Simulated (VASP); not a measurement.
Wanted: the native input for a VASP 6.6.1 run.

```
Task                   : single point
Functional             : PBE
Potentials or basis    : VASP PAW PBE potentials, release 64 (Hf_pv, B)
Cutoff                 : 520 eV
k mesh                 : 6 × 6 × 6
Occupations            : gaussian, width 0.1 eV
Spin                   : no spin polarisation
Dipole correction      : no
Further INCAR settings : ALGO = Fast; EDIFF = 1e-07; NBANDS = 14
```

The structure of HfB lies in POSCAR:

```
HfB
1.0
    0.0000000000      2.3100000000      2.3100000000
    2.3100000000      0.0000000000      2.3100000000
    2.3100000000      2.3100000000      0.0000000000
Hf B
1 1
Direct
    0.5000000000      0.5000000000      0.5000000000
    0.0000000000      0.0000000000      0.0000000000
```

One way to write it, as run:

INCAR

```
SYSTEM = HfB
ALGO = Fast
EDIFF = 1E-7
ENCUT = 520
GGA = PE
ISIF = 2
ISMEAR = 0
LASPH = .True.
LCHARG = .False.
LREAL = .False.
LWAVE = .False.
NBANDS = 14
NELM = 80
PREC = Accurate
SIGMA = 0.1
```

KPOINTS

```
k-points
0
Gamma
  6 6 6
  0 0 0
```

Potentials or basis: VASP PAW PBE potentials, release 64 (Hf_pv, B).

Command:

```bash
$ cat potpaw_PBE.64/Hf_pv/POTCAR potpaw_PBE.64/B/POTCAR > POTCAR
$ mpirun -np 1 vasp_std > vasp.out
```

Results of the run:

- Pressure: 30.7 GPa
- Band gap on the k mesh: none (metal or under the smearing width)

Caveat: the k mesh is coarse (spacing up to 0.39 Å⁻¹), so the values aren't converged; the pressure on the cell as given is tens of GPa.

Run time: 14 s on 1 thread of AMD EPYC 7571, with other jobs on the host, peak memory 0.1 GiB.
